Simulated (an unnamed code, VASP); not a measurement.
# Cross-check of Nb8P8O39 (V_O1) between VASP and the unnamed code, part 2 of 2

Aim: how closely do two programs agree when they are given the same cell, functional and k mesh? The cell is taken from a series of runs on this material, whose earlier steps may have relaxed, scaled, displaced or heated it; both programs get it as it stands.

VASP 6.6.1 and the unnamed code.

So far. Step 2 (VASP: single point, PBEsol): The run ends at a pressure of -0.56 GPa, with forces up to 0.14 eV/Å.

**3. The unnamed code: single point, PBEsol**

Level of this step: the unnamed code beside VASP: Kohn-Sham DFT, plane waves, PBEsol (unnamed code).

The unnamed code runs on its PAW soft_1 files.

The same cell, functional, mesh and smearing now go to the unnamed code.

File input.yaml:

```yaml
crystal:
  lattice:
    - [6.44822873, 6.44822873, 0.0]
    - [-6.44822873, 6.44822873, 0.0]
    - [0.0, 0.0, 8.1498823]
  atoms:
    - { symbol: Nb, position: [0.25072528917, 0.74461260209, 0.11035859024] }
    - { symbol: Nb, position: [0.74467008749, 0.25073220406, 0.11040003354] }
    - { symbol: Nb_e, position: [0.24482529993, 0.24474868668, 0.37894941232] }
    - { symbol: Nb, position: [0.74092440381, 0.74081811987, 0.3908311928] }
    - { symbol: P, position: [-0.00281024258, 0.50130695548, 0.24726675947] }
    - { symbol: P, position: [0.50133619607, -0.00292520923, 0.24725152257] }
    - { symbol: P, position: [-0.00476805273, -0.00475988787, 0.25111211245] }
    - { symbol: P_d, position: [0.47979076209, 0.47975729994, 0.27205532468] }
    - { symbol: O, position: [0.25134928914, 0.7596445069, 0.39650295002] }
    - { symbol: O, position: [0.75982153655, 0.25074596098, 0.3965028194] }
    - { symbol: O, position: [0.26542875749, 0.26530336907, 0.10628394289] }
    - { symbol: O, position: [0.7560206961, 0.75541291245, 0.10569878805] }
    - { symbol: O, position: [0.89916407678, 0.89902995909, 0.35972252598] }
    - { symbol: O, position: [0.09618219456, 0.09646330315, 0.3614586988] }
    - { symbol: O, position: [0.59129216433, 0.5914546246, 0.36071442269] }
    - { symbol: O_h, position: [0.10570231985, 0.40765311111, 0.34936851909] }
    - { symbol: O, position: [0.59365814395, 0.89981762517, 0.36063586555] }
    - { symbol: O, position: [0.40739622397, 0.10527634485, 0.34944752812] }
    - { symbol: O, position: [0.89976733437, 0.59335503972, 0.36074608387] }
    - { symbol: O, position: [0.08859997086, 0.60306210589, 0.13787909971] }
    - { symbol: O, position: [0.60281543792, 0.08885182791, 0.13794789395] }
    - { symbol: O, position: [0.40153171236, 0.90120560936, 0.14198881962] }
    - { symbol: O, position: [0.90149061423, 0.40126064975, 0.1420783053] }
    - { symbol: O_f, position: [0.39232650359, 0.59010999938, 0.15506782028] }
    - { symbol: O, position: [0.90287059801, 0.09894312564, 0.14517045621] }
    - { symbol: O, position: [0.09919973878, 0.90298079549, 0.14532751322] }
    - { symbol: O, position: [0.59040854824, 0.39257301271, 0.15507383998] }
    - { symbol: Nb, position: [0.24798582366, 0.7482787388, 0.61084088026] }
    - { symbol: Nb, position: [0.74847070489, 0.24781925123, 0.61085190992] }
    - { symbol: Nb, position: [0.25073823789, 0.25056766127, 0.88993034848] }
    - { symbol: Nb_c, position: [0.74864656989, 0.7484834562, 0.89080954519] }
    - { symbol: P, position: [-0.001663986, 0.4984852489, 0.74898043782] }
    - { symbol: P, position: [0.4986445396, -0.00184785791, 0.74902627972] }
    - { symbol: P_a, position: [-0.00109876409, -0.00126449142, 0.75242606611] }
    - { symbol: P, position: [0.49919172597, 0.49899216242, 0.74897558087] }
    - { symbol: O, position: [0.25574962546, 0.75613085192, 0.89492199126] }
    - { symbol: O, position: [0.75623770699, 0.25531042512, 0.8949613067] }
    - { symbol: O_g, position: [0.27543290057, 0.27527630882, 0.58949166624] }
    - { symbol: O, position: [0.75624921917, 0.75575164661, 0.60532921332] }
    - { symbol: O, position: [0.40392993763, 0.40304164337, 0.8600220021] }
    - { symbol: O_b, position: [0.90333075691, 0.90271683746, 0.86296213709] }
    - { symbol: O, position: [0.09972317354, 0.10003797585, 0.85521453699] }
    - { symbol: O, position: [0.59686813651, 0.597264757, 0.85678056451] }
    - { symbol: O, position: [0.09867869479, 0.40115729843, 0.85545743199] }
    - { symbol: O, position: [0.59627099197, 0.90123468671, 0.8574434961] }
    - { symbol: O, position: [0.40073307129, 0.09793086977, 0.85547694672] }
    - { symbol: O, position: [0.90089397398, 0.59555562078, 0.8573917883] }
    - { symbol: O, position: [0.09651063515, 0.59702081455, 0.64238813051] }
    - { symbol: O, position: [0.59666596947, 0.09688657108, 0.64249928138] }
    - { symbol: O, position: [0.40164833393, 0.90225264031, 0.64025284906] }
    - { symbol: O, position: [0.90302023908, 0.40086004874, 0.64025332296] }
    - { symbol: O, position: [0.40129565308, 0.5955921116, 0.64002128413] }
    - { symbol: O, position: [0.90144302417, 0.09628472642, 0.64490172988] }
    - { symbol: O, position: [0.09694455799, 0.90173275538, 0.64492191776] }
    - { symbol: O, position: [0.59641816638, 0.40174696884, 0.63997188842] }
basis:
  ecutwfc: 420
  xc_grid: 2
hamiltonian:
  xc: pbesol
  pseudopotentials: { kind: paw, paw: { folder: soft_1 }, xc_functional: pbe }
kpoints:
  mp_grid: { grid: [1, 1, 1] }
scf:
  occupations: { method: fermi_dirac, width: 0.01 }
  max_iter: 60
output:
  forces: true
  eigenvalues: true
  core_levels:
    shells:
      P_a: "2p"
      O_b: "1s"
      Nb_c: "3d"
      P_d: "2p"
      Nb_e: "3d"
      O_f: "1s"
      O_g: "1s"
      O_h: "1s"
    eps_inf: [4.21, 4.21, 4.05]
```

Run with:

```sh
$ dft run input.yaml --threads 4 --pin off --max-ram 11304MiB --backend cpu --events-out ev --progress --plain --runs-dir out
```

Numbers of over 12 decimals in the logs are rounded to 6 here.

Output:

```text
Engine: dft, aarch64-unknown-linux-gnu
Pseudopotentials: kind: paw
Pseudopotential: Nb, paw, valence charge 13, recommended cutoff 420 eV (normal), soft_1/Nb.paw
Pseudopotential: P, paw, valence charge 5, recommended cutoff 420 eV (normal), soft_1/P.paw
Pseudopotential: O, paw, valence charge 6, recommended cutoff 420 eV (normal), soft_1/O.paw
Functional definition: PBEsol
  exchange = pbesol_x
  correlation = pbesol_c
Crystal: 55 atoms, lattice volume = 677.739 Å³
Basis set: ecut = 420 eV, 13311 PW (Γ), exchange–correlation on 128×128×120 points (8 copies of the dense FFT grid, shifted against one another)
Bands: 244, of which v1, the nominal top of the filled ones, is band 189 counted from 1 (188 counted from 0)
Symmetry: 1 space group operations
Space group: P1 (ITA 1), of the structure as read, at distance tolerance 8.8e-5 Å
k-points: 1
Non-local potential: Nb, projectors of the file, l = 0: 3, l = 1: 2, l = 2: 2, l = 3: 1
Non-local potential: P, projectors of the file, l = 0: 2, l = 1: 2, l = 2: 1
Non-local potential: O, projectors of the file, l = 0: 2, l = 1: 2, l = 2: 1
PAW form: soft (Blöchl's): semilocal exchange-correlation on the pseudo side does not see the compensation charge
PAW frozen core: Nb, regenerated for the run's functional, and the local potential with it (the file was generated under x = pbe(κ = 0.804, μ = 0.219515), c = pbe(β = 0.066725))
PAW frozen core: P, regenerated for the run's functional, and the local potential with it (the file was generated under x = pbe(κ = 0.804, μ = 0.219515), c = pbe(β = 0.066725))
PAW frozen core: O, regenerated for the run's functional, and the local potential with it (the file was generated under x = pbe(κ = 0.804, μ = 0.219515), c = pbe(β = 0.066725))
PAW one-centre angular grid: Nb, 590 points (default); XC on 64 Gauss nodes
PAW one-centre angular grid: P, 110 points (default); XC on 64 Gauss nodes
PAW one-centre angular grid: O, 110 points (default); XC on 64 Gauss nodes
Initial density: superposition of atomic densities (chi_scale 0.1, normalization cell, long waves kept (reshape's long-wave potential 0.17 eV rms))
Initial wavefunctions: pseudopotential atomic-orbital guess
Functional: x = pbesol(κ = 0.804, μ = 0.123457), c = pbesol(β = 0.046)
SCF iter   1: F=—  HF=-63809.064819 eV  |F-HF|=—  |Δ(HF+E_count)|=         —  Δρ=1.02e-1  dr2=6.53e1  ethr=3.10e-3  ⟨swp⟩=7.0  Hψ=1098  notcnv=0  defer=10
preconditioner: auto → Resta (q_TF=auto, 2.475 Å⁻¹)  ε∞=4.4  [insulator: Δε(μ)=3.168 eV  Ē_g=13.792 eV  σ=0.010 eV  W_gap=1.00  n_scr=162 (ndim 8)  ℏωp=25.3 eV  f_vac=0.003  D(μ)=0.00/eV (n_scr^D=0)  ε∞_Penn≈4.4]
SCF iter   2: F=—  HF=-63795.071479 eV  |F-HF|=—  |Δ(HF+E_count)|=    1.40e1  Δρ=4.28e-2  dr2=1.04e1  ethr=3.10e-3  ⟨swp⟩=3.0  Hψ=449  notcnv=0  defer=47
SCF iter   3: F=—  HF=-63793.219649 eV  |F-HF|=—  |Δ(HF+E_count)|=    1.85e0  Δρ=1.26e-2  dr2=7.70e-1  ethr=2.74e-3  ⟨swp⟩=2.0  Hψ=323  notcnv=0  defer=47
SCF iter   4: F=—  HF=-63793.209217 eV  |F-HF|=—  |Δ(HF+E_count)|=   1.04e-2  Δρ=1.60e-3  dr2=1.81e-2  ethr=2.04e-4  ⟨swp⟩=4.0  Hψ=476  notcnv=0  defer=48
SCF iter   5: F=—  HF=-63793.224566 eV  |F-HF|=—  |Δ(HF+E_count)|=   1.53e-2  Δρ=5.18e-4  dr2=2.08e-3  ethr=4.79e-6  ⟨swp⟩=2.0  Hψ=309  notcnv=0  defer=48
SCF iter   6: F=—  HF=-63793.226154 eV  |F-HF|=—  |Δ(HF+E_count)|=   1.59e-3  Δρ=1.55e-4  dr2=2.00e-4  ethr=5.51e-7  ⟨swp⟩=2.0  Hψ=347  notcnv=0  defer=48
SCF iter   7: F=—  HF=-63793.226188 eV  |F-HF|=—  |Δ(HF+E_count)|=   3.36e-5  Δρ=5.71e-5  dr2=1.90e-5  ethr=5.28e-8  ⟨swp⟩=3.0  Hψ=382  notcnv=0  defer=48
SCF iter   8: F=—  HF=-63793.227817 eV  |F-HF|=—  |Δ(HF+E_count)|=   1.63e-3  Δρ=1.41e-5  dr2=1.46e-6  ethr=5.03e-9  ⟨swp⟩=3.0  Hψ=377  notcnv=0  defer=48
SCF iter   9: F=—  HF=-63793.227817 eV  |F-HF|=—  |Δ(HF+E_count)|=   2.61e-7  Δρ=5.36e-6  dr2=1.98e-7  ethr=3.87e-10  ⟨swp⟩=2.0  Hψ=347  notcnv=0  defer=48
SCF iter  10: F=-63793.227817 eV  HF=-63793.227817 eV  |F-HF|=5.06e-9  |Δ(HF+E_count)|=   1.76e-8  Δρ=1.30e-6  dr2=1.39e-8  ethr=2.65e-11  ⟨swp⟩=20.0  Hψ=1845  notcnv=0
SCF 1 converged in 10 iterations: F = -63793.227817 eV  dr2 = 1.39e-8
  greatest PAW one-centre occupation: 0.998 electrons in one spin orbital (limit 2), on the Nb atom at site 29 (counted from 0), in its partial waves of l = 0
── core hole 1/8: 3d of Nb_e 2 ──
── 3d of Nb_e 2: 197.759 eV over the cell without the hole, in 15 iterations ──
── core hole 2/8: 2p of P_d 7 ──
── 2p of P_d 7: 123.600 eV over the cell without the hole, in 14 iterations ──
── core hole 3/8: 1s of O_h 15 ──
── 1s of O_h 15: 520.610 eV over the cell without the hole, in 14 iterations ──
── core hole 4/8: 1s of O_f 23 ──
── 1s of O_f 23: 519.981 eV over the cell without the hole, in 14 iterations ──
── core hole 5/8: 3d of Nb_c 30 ──
[...]
E_aug_tail   = 0.030296  (compensation charges beyond the density's cutoff)
  E_ewald      = -21402.945851
  E_core_change = 3.254674  (= ΣΔE_core)
  E_smearing   = -0.000000  (= −TS)
  E_closure    = -0.000000  (closes the sum)
  Σ components = -63793.227817   (vs F -63793.227817, Δ=0.00e0)
--- Forces (eV/Å), atoms counted from 1 ---
  atom   1  Nb      -0.00017404     0.00091991    -0.00150971
  atom   2  Nb       0.00044209     0.00043621    -0.00414063
  atom   3  Nb_e    -0.00221842    -0.00063066     0.00042530
  atom   4  Nb      -0.00465947     0.00112545    -0.00439652
  atom   5  P        0.00029308     0.00014553     0.00121693
  atom   6  P       -0.00205780     0.00099702     0.00096987
  atom   7  P        0.00136354     0.00086426    -0.00070827
  atom   8  P_d      0.00214582     0.00102195    -0.00598904
  atom   9  O       -0.00206874     0.00096217    -0.00156737
  atom  10  O       -0.00058084     0.00096936    -0.00131036
  atom  11  O        0.00140626     0.00329324     0.00105790
  atom  12  O       -0.00111702     0.00134658     0.00002973
  atom  13  O        0.00204538    -0.00213689     0.00236901
  atom  14  O        0.00226083     0.00192952     0.00275512
  atom  15  O       -0.00073295    -0.00284492    -0.00077394
  atom  16  O_h      0.00068771    -0.00180429     0.00096166
  atom  17  O        0.00245735     0.00011779    -0.00009443
  atom  18  O       -0.00013290    -0.00008045     0.00170398
  atom  19  O        0.00031157    -0.00105699    -0.00167505
  atom  20  O       -0.00193805    -0.00138469    -0.00054990
  atom  21  O        0.00399762    -0.00024185    -0.00092363
  atom  22  O        0.00172026     0.00072491     0.00024070
  atom  23  O        0.00007213     0.00091756     0.00011995
  atom  24  O_f      0.00317101     0.00018180     0.00220886
  atom  25  O       -0.00100334    -0.00190182    -0.00080105
  atom  26  O        0.00039857     0.00093826     0.00129384
  atom  27  O       -0.00316389    -0.00217753     0.00439536
  atom  28  Nb      -0.00372972    -0.00059354     0.00163272
[...]
atom  31  Nb_c    -0.00169799     0.00022354     0.00423672
[...]
atom  34  P_a     -0.00069805     0.00019586     0.00321420
[...]
atom  38  O_g     -0.00082003     0.00069031    -0.00045181
[...]
atom  41  O_b      0.00121347    -0.00014440    -0.00228350
[...]
atom  48  O        0.00067697    -0.00095338     0.00190552
  atom  49  O       -0.00003030     0.00044900     0.00004201
  atom  50  O       -0.00059220    -0.00240269    -0.00132000
  atom  51  O       -0.00114839    -0.00220661    -0.00230887
  atom  52  O        0.00182035     0.00102972     0.00185730
  atom  53  O       -0.00014588    -0.00086457    -0.00027694
  atom  54  O        0.00152650     0.00049252    -0.00225688
  atom  55  O       -0.00113779    -0.00115634     0.00077377
  max |Σ_I F_I| component: 5.29e-5 eV/Å
--- Band table (eV) ---
  k-point 0: bands = [... 185 lower, 5.3419, 5.4150, 5.4731, 6.0565, 8.6777, 8.7903, 8.8394, 8.9567, ... 51 higher]
--- Core levels from the valence top (the input states a gap; a hole's nearest image at 8.1 Å) ---
  the holes have spin, beside a run without
  atom         alike  shell      binding/eV   shift/eV difference/eV images/eV   SCF
  Nb_e 2           1     3d         204.291     -0.168       197.759    +0.558    15
  P_d 7            1     2p         130.188     +0.000       123.600    +0.558    14
  O_h 15           1     1s         527.193     +0.000       520.610    +0.558    14
  O_f 23           1     1s         526.559     -0.634       519.981    +0.558    14
  Nb_c 30          1     3d         204.459     +0.000       197.896    +0.558    15
  P_a 33           1     2p         131.446     +1.258       124.867    +0.558    14
  O_g 37           1     1s         525.940     -1.253       519.403    +0.558    14
  O_b 40           1     1s         527.002     -0.191       520.426    +0.558    14
  the dataset of Nb_e with a 3d hole: scattering error 0.002 eV; free atom: scalar-relativistic, large and small components
  the two lines of Nb_e's 3d: 3d3/2 +1.656 eV and 3d5/2 -1.104 eV off its levels, 2 : 3 in strength
  the dataset of P_d with a 2p hole: scattering error 0.004 eV (0.001 eV in the local channel); free atom: scalar-relativistic, large and small components
  the two lines of P_d's 2p: 2p1/2 +0.581 eV and 2p3/2 -0.291 eV off its levels, 1 : 2 in strength
  the dataset of O_h with a 1s hole: scattering error 0.007 eV (0.003 eV in the local channel); free atom: scalar-relativistic, large and small components
  the dataset of O_f with a 1s hole: scattering error 0.007 eV (0.003 eV in the local channel); free atom: scalar-relativistic, large and small components
  the dataset of Nb_c with a 3d hole: scattering error 0.002 eV; free atom: scalar-relativistic, large and small components
  the two lines of Nb_c's 3d: 3d3/2 +1.656 eV and 3d5/2 -1.104 eV off its levels, 2 : 3 in strength
  the dataset of P_a with a 2p hole: scattering error 0.004 eV (0.001 eV in the local channel); free atom: scalar-relativistic, large and small components
  the two lines of P_a's 2p: 2p1/2 +0.581 eV and 2p3/2 -0.291 eV off its levels, 1 : 2 in strength
  the dataset of O_g with a 1s hole: scattering error 0.007 eV (0.003 eV in the local channel); free atom: scalar-relativistic, large and small components
  the dataset of O_b with a 1s hole: scattering error 0.007 eV (0.003 eV in the local channel); free atom: scalar-relativistic, large and small components
  Nb_e 2 3d: no_plateau
  O_g 37 1s: no_plateau
  O_b 40 1s: no_plateau
  the highest filled level without a hole stands at 6.0565 eV, at the point (0.0000, 0.0000, 0.0000)
  Nb_e 2 3d: the alignment adds -0.0821 eV (standard deviation 0.0917 over 34 far atoms)
  P_d 7 2p: the alignment adds -0.0270 eV (standard deviation 0.1145 over 29 far atoms)
  O_h 15 1s: the alignment adds -0.0312 eV (standard deviation 0.0767 over 32 far atoms)
  O_f 23 1s: the alignment adds -0.0366 eV (standard deviation 0.0768 over 31 far atoms)
  Nb_c 30 3d: the alignment adds -0.0513 eV (standard deviation 0.0689 over 32 far atoms)
  P_a 33 2p: the alignment adds -0.0359 eV (standard deviation 0.1162 over 30 far atoms)
  O_g 37 1s: the alignment adds -0.0777 eV (standard deviation 0.0890 over 31 far atoms)
  O_b 40 1s: the alignment adds -0.0388 eV (standard deviation 0.0725 over 28 far atoms)
  a level is its difference with the images' term at an eps_inf of [4.21, 4.21, 4.05], the alignment and the highest filled level
```

The job ended after 2.1 min (4 threads of Arm Neoverse V1, shared host; peak memory 1.3 GiB).

**4. Differences**

Known differences besides the potentials themselves: the cutoff is 420 eV in the unnamed code and 520 eV in VASP (PREC = Accurate, projectors in real space); the unnamed code makes its cores anew for this functional, VASP keeps those of its PBE data sets. Total energies have different zeros and are not compared.

Compared:

```
              quantity  unnamed  VASP  difference
gap on the k mesh (eV)   2.621  2.631      -0.010
```

Forces on 7 of the 55 atoms, those with the largest forces and the largest differences (eV/Å; atoms numbered as in POSCAR):

```csv
atom,"unnamed code x, y, z","VASP x, y, z"
Nb3,"-0.002, -0.001, 0.000","-0.002, -0.060, -0.129"
Nb5,"-0.004, -0.001, 0.002","-0.006, -0.001, 0.133"
Nb6,"0.001, 0.000, 0.000","0.004, 0.000, 0.131"
O17,"-0.002, 0.001, -0.002","-0.002, 0.002, -0.143"
O18,"-0.001, 0.001, -0.001","-0.003, 0.001, -0.144"
O20,"-0.001, 0.001, 0.000","-0.001, 0.003, 0.134"
O38,"-0.001, 0.001, 0.000","-0.001, 0.019, 0.129"
```

The forces differ by 43 meV/Å r.m.s., where the r.m.s. force is 0.002 eV/Å in the unnamed code and 0.043 eV/Å in VASP: the atoms lie near their places of rest in the unnamed code, so a percentage would say little (all taken over all components). A gap on the mesh is an upper bound, since the band edges may lie between its points.

**5. What came out**

```
r.m.s. force difference (single point, PBEsol) : 43 meV/Å
```

What this shows: The r.m.s. force difference is 43 meV/Å (single point, PBEsol), beyond the 12 meV/Å picked in this series as the mark of a large difference. What causes the difference of the single point, PBEsol pair stays open here. Such differences can come from data sets, numerical settings and the points named under the comparisons, not from the functional's error against experiment.

[Lines on the potential files, build, host, timing and source positions are cut from VASP's logs without a mark.]

[Logs are printed without paths, hosts, clocks, repeated set-up lines and the standing remarks that a program may print on its own settings, such as how far it seeks lower states.]

[Hosts, paths, dates, database ids (printed as entryN), source tags and the programs' standing remarks are cut or masked in the printed files.]

[VASP runs that did not converge can be left out without a line of their own.]
